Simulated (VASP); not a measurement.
# LuSi2Pt2 (I4/mmm) in VASP: single point with r2SCAN

Aim: the single point of LuSi2Pt2 with r2SCAN.

All numbers are computed with VASP 6.6.1; they aren't measurements. Logs are shortened: lines on timing, memory, paths and dates and some standing lists are left out, and cuts for length are marked.

## Step 1: The cell of the first run

The structure is tetragonal, space group I4/mmm (No. 139). Conventional cell: a = 4.093 Å, b = 4.093 Å, c = 9.933 Å, α = 90.00°, β = 90.00°, γ = 90.00°. Si (site symmetry 4mm) has 4 Pt at 2.37 Å and 1 Si at 2.58 Å and 4 Lu at 3.17 Å within 3.2 Å. Within 4.2 Å of Lu (site symmetry 4/mmm) lie 10 Si at 3.17 to 3.68 Å and 8 Pt at 3.22 Å and 4 Lu at 4.09 Å. Pt (site symmetry -4m2) has 4 Si at 2.37 Å and 4 Pt at 2.89 Å and 4 Lu at 3.22 Å within 3.3 Å.

## Step 2: Single point, r2SCAN

Input file POSCAR:

```
LuSi2Pt2
1.0
    0.0000000000      4.0929990000      0.0000000000
    4.0929990000      0.0000000000      0.0000000000
    2.0465000000      2.0465000000     -4.9666800000
Si Lu Pt
2 1 2
Direct
    0.3700000000      0.3700000000      0.2600000000
    0.6300000000      0.6300000000      0.7400000000
    0.0000000000      0.0000000000      0.0000000000
    0.7500000000      0.2500000000      0.5000000000
    0.2500000000      0.7500000000      0.5000000000
```

Input file INCAR.step1:

```
ALGO = Normal ; EDIFF = 1E-4
ENCUT = 520 ; GGA = PE
ISMEAR = -1 ; LASPH = True
LCHARG = False ; LREAL = False
LWAVE = True ; NBANDS = 34
NELM = 100 ; PREC = Accurate
SIGMA = 0.0131
```

Input file INCAR.step2:

```
ALGO = Normal ; EDIFF = 1E-6
ENCUT = 520 ; ISIF = 2
ISMEAR = -1 ; ISTART = 1
LASPH = True ; LCHARG = True
LELF = True ; LMIXTAU = True
LREAL = False ; LVHAR = True
LWAVE = False ; METAGGA = R2SCAN
NBANDS = 34 ; NELM = 100
PREC = Accurate ; SIGMA = 0.0131
```

Input file KPOINTS:

```
k-points
0
Gamma
  9 9 9
```

Potentials or basis: VASP PAW PBE potentials, release 64 (Si, Lu, Pt).

Run with:

```sh
> cat potpaw_PBE.64/Si/POTCAR potpaw_PBE.64/Lu/POTCAR potpaw_PBE.64/Pt/POTCAR > POTCAR
> cp INCAR.step1 INCAR
> mpirun -np 1 vasp_std > vasp.out
> cp INCAR.step2 INCAR
> mpirun -np 1 vasp_std > vasp.out
```

OUTCAR:

```text
EDIFF = 1E-6
   ENCUT = 520
   ISIF = 2
   ISMEAR = -1
   ISTART = 1
   LASPH = True
   LREAL = False
   METAGGA = R2SCAN
   NELM = 100
   PREC = Accurate

 ion  position               nearest neighbor table
   1  0.370  0.370  0.260-   5 2.37   4 2.37   4 2.37   5 2.37   2 2.58   3 3.17   3 3.17   3 3.17
                             3 3.17
   2  0.630  0.630  0.740-   5 2.37   4 2.37   4 2.37   5 2.37   1 2.58   3 3.17   3 3.17   3 3.17
                             3 3.17
   3  0.000  0.000  0.000-   2 3.17   1 3.17   2 3.17   1 3.17   1 3.17   2 3.17   2 3.17   1 3.17
                             4 3.22   5 3.22   5 3.22   4 3.22   5 3.22   4 3.22   5 3.22   4 3.22
   4  0.750  0.250  0.500-   1 2.37   2 2.37   2 2.37   1 2.37   5 2.89   5 2.89   5 2.89   5 2.89
                             3 3.22   3 3.22   3 3.22   3 3.22
   5  0.250  0.750  0.500-   1 2.37   2 2.37   2 2.37   1 2.37   4 2.89   4 2.89   4 2.89   4 2.89
                             3 3.22   3 3.22   3 3.22   3 3.22

  LATTYP: Found a body centered tetragonal cell.
 ALAT       =     4.0929990000
 C/A-ratio  =     2.4269148368

  Lattice vectors:

 A1 = (  -2.0465000000,   2.0464990000,   4.9666800000)
 A2 = (   2.0464990000,  -2.0465000000,   4.9666800000)
 A3 = (   2.0465000000,   2.0465000000,  -4.9666800000)

Analysis of symmetry for initial positions (statically):
=====================================================================
 Subroutine PRICEL returns:
 Original cell was already a primitive cell.

 Routine SETGRP: Setting up the symmetry group for a
 body centered tetragonal supercell.

 Subroutine GETGRP returns: Found 16 space group operations
 (whereof 16 operations were pure point group operations)
 out of a pool of 16 trial point group operations.

The static configuration has the point symmetry D_4h.

Analysis of symmetry for dynamics (positions and initial velocities):
=====================================================================
 Subroutine PRICEL returns:
 Original cell was already a primitive cell.

 Routine SETGRP: Setting up the symmetry group for a
 body centered tetragonal supercell.

 Subroutine GETGRP returns: Found 16 space group operations
 (whereof 16 operations were pure point group operations)
 out of a pool of 16 trial point group operations.

The dynamic configuration has the point symmetry D_4h.

 Subroutine INISYM returns: Found 16 space group operations
 (whereof 16 operations are pure point group operations),
 and found     1 'primitive' translations

----------------------------------------------------------------------------------------

                                     Primitive cell

  volume of cell :      83.2050

  direct lattice vectors                    reciprocal lattice vectors
     0.000000000  4.092999000  0.000000000     0.000000000  0.244319630  0.100670895
     4.092999000  0.000000000  0.000000000     0.244319630  0.000000000  0.100670895
     2.046500000  2.046500000 -4.966680000     0.000000000  0.000000000 -0.201341741

  length of vectors
     4.092999000  4.092999000  5.748411496     0.264247442  0.264247442  0.201341741

  position of ions in fractional coordinates (direct lattice)
     0.370000000  0.370000000  0.260000000
     0.630000000  0.630000000  0.740000000
     0.000000000  0.000000000  0.000000000
     0.750000000  0.250000000  0.500000000
     0.250000000  0.750000000  0.500000000

  ion indices of the primitive-cell ions
   primitive index   ion index
                 1           1
                 2           2
                 3           3
                 4           4
                 5           5

----------------------------------------------------------------------------------------

 KPOINTS: k-points

Automatic generation of k-mesh.
 Grid dimensions read from file:
 generate k-points for:    9    9    9

 Generating k-lattice:

  Cartesian coordinates                     Fractional coordinates (reciprocal lattice)
     0.000000000  0.027146626  0.011185655     0.111111111  0.000000000 -0.000000000
     0.027146626  0.000000000  0.011185655     0.000000000  0.111111111 -0.000000000
     0.000000000  0.000000000 -0.022371305     0.000000000  0.000000000  0.111111111

  Length of vectors
     0.029360827  0.029360827  0.022371305

  Shift w.r.t. Gamma in fractional coordinates (k-lattice)
     0.000000000  0.000000000  0.000000000

 Subroutine IBZKPT returns following result:
 ===========================================

 Found     75 irreducible k-points:

 Following reciprocal coordinates:
            Coordinates               Weight
  0.000000  0.000000  0.000000      1.000000
  0.111111  0.000000  0.000000      8.000000
  0.222222  0.000000  0.000000      8.000000
  0.333333  0.000000 -0.000000      8.000000
  0.444444  0.000000  0.000000      8.000000
  0.111111  0.111111  0.000000      8.000000
[... 16 lines left out ...]
 -0.333333  0.333333  0.000000      4.000000
  0.444444  0.444444  0.000000      8.000000
 [... further k-points ...]
   k-points           NKPTS =     75   k-points in BZ     NKDIM =     75   number of bands    NBANDS=     34
   number of dos      NEDOS =    301   number of ions     NIONS =      5
   total plane-waves  NPLWV =  43200
   dimension x,y,z NGX =    30 NGY =   30 NGZ =   48
   dimension x,y,z NGXF=    60 NGYF=   60 NGZF=   96
   ions per type =               2   1   2
   NGX,Y,Z   is equivalent  to a cutoff of  12.19, 12.19, 13.88 a.u.
   NGXF,Y,Z  is equivalent  to a cutoff of  24.37, 24.37, 27.76 a.u.
 SYSTEM =  unknown system
   PREC   = accura    normal or accurate (medium, high low for compatibility)
   ISTART =      1    job   : 0-new  1-cont  2-samecut
   ICHARG =      0    charge: 1-file 2-atom 10-const
   ISPIN  =      1    spin polarized calculation?
   LNONCOLLINEAR =      F non collinear calculations
   LSORBIT =      F    spin-orbit coupling
   LASPH  =      T    aspherical Exc in radial PAW
   ENCUT  =  520.0 eV  38.22 Ry    6.18 a.u.   7.61  7.61 10.69*2*pi/ulx,y,z
   NELM   =    100;   NELMIN=  2; NELMDL=  0     # of ELM steps
   EDIFF  = 0.1E-05   stopping-criterion for ELM
   LREAL  =      F    real-space projection
   EDIFFG = 0.1E-04   stopping-criterion for IOM
   NSW    =      0    number of steps for IOM
   IBRION =     -1    ionic relax: 0-MD 1-quasi-New 2-CG
   NFREE  =      0    steps in history (QN), initial steepest desc. (CG)
   ISIF   =      2    stress and relaxation
   ISYM   =      2    0-nonsym 1-usesym 2-fastsym
   POTIM  = 0.5000    time-step for ionic-motion
   TEBEG  =    0.0;   TEEND  =   0.0 temperature during run
   PSTRESS=    0.0 pullay stress
   NELECT =      53.0000    total number of electrons
   NUPDOWN=      -1.0000    fix difference up-down
   EMIN   =  10.00;   EMAX   =-10.00  energy-range for DOS
   EFERMI =   0.00;   METHOD = LEGACY
   ISMEAR =    -1;   SIGMA  =   0.01  broadening in eV -4-tet -1-fermi 0-gaus
   EFERMI_NEDOS =   21; number of points for ismear=-14 and -15
   IALGO  =     38    algorithm
   IMIX   =      4    mixing-type and parameters
     AMIX     =   0.40;   BMIX     =  1.00
     AMIX_MAG =   1.60;   BMIX_MAG =  1.00
  volume/ion in A,a.u.               =      16.64       112.30
  Fermi-wavevector in a.u.,A,eV,Ry     =   1.408587  2.661843 26.995550  1.984117
  Thomas-Fermi vector in A             =   2.530729
   LORBIT       =      0    0 simple, 1 ext, 2 COOP (PROOUT), +10 PAW based schemes
   METAGGA = R2SCAN    functional components
   LHFCALC =     F    Hartree Fock is set to
   AEXX    =    0.0000 exact exchange contribution
   IVDW    =     0    specifies the selected vdW correction
   LEPSILON=     F    determine dielectric tensor
   LRPA    =     F    only Hartree local field effects (RPA)
 non-spin polarized calculation
  energy-cutoff  :      520.00
  volume of cell :       83.21
 maximum number of plane-waves:      2263
   NGX = 15   NGY = 15   NGZ = 21

 number of electron      53.0000009 magnetization

 Free energy of the ion-electron system (eV)
  ---------------------------------------------------
  ext. energy  EPLUGINS =         0.00000000
  ---------------------------------------------------
  free energy    TOTEN  =      -163.31432843 eV

  energy without entropy =     -163.31325993  energy(sigma->0) =     -163.31379418

 E-fermi :   8.8869     XC(G=0): -12.9786

 val. band max:        8.8832665344   @ k =   0.4444   0.0000   0.2222
 cond. band min:       8.8956437022   @ k =  -0.3333   0.3333   0.1111
 fundamental gap:      0.0123771679
 Fermi energy:         8.8869303091

 k-point     1 :       0.0000    0.0000    0.0000
  band No.  band energies     occupation
      1     -49.6390      2.00000
      2     -19.6699      2.00000
      3     -19.6136      2.00000
      4     -19.6135      2.00000
      5      -4.1009      2.00000
      6      -0.9647      2.00000
[... 26 lines left out ...]
     33      13.0297      0.00000
     34      14.3555      0.00000

 k-point     2 :       0.1111    0.0000    0.0000
  band No.  band energies     occupation
      1     -49.6389      2.00000
      2     -19.6696      2.00000
      3     -19.6195      2.00000
      4     -19.6129      2.00000
      5      -3.9517      2.00000
      6      -0.9350      2.00000
[... 26 lines left out ...]
     33      13.5555      0.00000
     34      13.9288      0.00000

 k-point     3 :       0.2222    0.0000    0.0000
  band No.  band energies     occupation
      1     -49.6386      2.00000
      2     -19.6690      2.00000
      3     -19.6347      2.00000
      4     -19.6112      2.00000
      5      -3.5240      2.00000
      6      -0.8870      2.00000
[... 26 lines left out ...]
     33      13.8190      0.00000
     34      13.9815      0.00000
[... 704 lines left out ...]
 k-point    23 :      -0.3333    0.3333    0.0000
  band No.  band energies     occupation
      1     -49.6377      2.00000
      2     -19.6639      2.00000
      3     -19.6480      2.00000
      4     -19.6443      2.00000
      5      -2.2294      2.00000
      6      -0.2672      2.00000
[... 26 lines left out ...]
     33      13.5424      0.00000
     34      13.9811      0.00000

 k-point    24 :       0.4444    0.4444    0.0000
  band No.  band energies     occupation
      1     -49.6373      2.00000
      2     -19.6625      2.00000
      3     -19.6562      2.00000
      4     -19.6536      2.00000
      5      -1.5242      2.00000
      6      -0.3541      2.00000
[... 26 lines left out ...]
     33      13.5598      0.00000
     34      13.9941      0.00000

 [... further k-points ...]

------------------------ aborting loop because EDIFF is reached ----------------------------------------

  FORCE on cell =-STRESS in cart. coord.  units (eV):
  Direction    XX          YY          ZZ          XY          YZ          ZX
  --------------------------------------------------------------------------------------
  -------------------------------------------------------------------------------------
  Total        5.8401992      5.8401992     -0.8229962     -0.0000000      0.0000001      0.0000001
  in kB      112.4575932    112.4575932    -15.8474333     -0.0000000      0.0000016      0.0000016
  external PRESSURE =      69.6892510 kB  Pullay stress =       0.0000000 kB

 VOLUME and BASIS-vectors are now :
 -----------------------------------------------------------------------------
  energy-cutoff  :      520.00
  volume of cell :       83.21
      direct lattice vectors                 reciprocal lattice vectors
     0.000000000  4.092999000  0.000000000     0.000000000  0.244319630  0.100670895
     4.092999000  0.000000000  0.000000000     0.244319630  0.000000000  0.100670895
     2.046500000  2.046500000 -4.966680000     0.000000000  0.000000000 -0.201341741

 POSITION                                       TOTAL-FORCE (eV/Angst)
 -----------------------------------------------------------------------------------
      2.04650      2.04650     -1.29134        -0.000000     -0.000000      2.507638
      4.09300      4.09300     -3.67534         0.000000      0.000000     -2.507638
      0.00000      0.00000      0.00000        -0.000000     -0.000000     -0.000000
      2.04650      4.09300     -2.48334         0.000000      0.000000      0.000000
      4.09300      2.04650     -2.48334        -0.000000     -0.000000     -0.000000
 -----------------------------------------------------------------------------------
    total drift:                                0.000000     -0.000000     -0.000000

  FREE ENERGIE OF THE ION-ELECTRON SYSTEM (eV)
  ---------------------------------------------------
  free  energy   TOTEN  =      -163.3143284337 eV

  energy  without entropy=     -163.3132599280  energy(sigma->0) =     -163.31379418
```

Wall time 12 min (1 thread of Intel Xeon Platinum 8488C (Sapphire Rapids), shared host); peak memory 0.36 GiB.

Results:

```
Free energy            : -163.3143 eV
Pressure               : 7.0 GPa
Largest force          : 2.508 eV/Å
Band gap on the k mesh : zero (an odd number of electrons rules out a gap without spin polarisation)
```

Forces in eV/Å, atoms in the order of the input:
```
Si   0.000  0.000  2.508
Si   0.000  0.000 -2.508
Lu   0.000  0.000  0.000
Pt   0.000  0.000  0.000
Pt   0.000  0.000  0.000
```

Stress tensor (GPa, compression positive):
```
11.25  0.00  0.00
 0.00 11.25  0.00
 0.00  0.00 -1.58
```

Caveat: the cell stands under pressure; the PAW data sets were made with another functional, which shifts forces and pressure a little; spin-orbit coupling is left out, which moves the levels of the heavy elements.
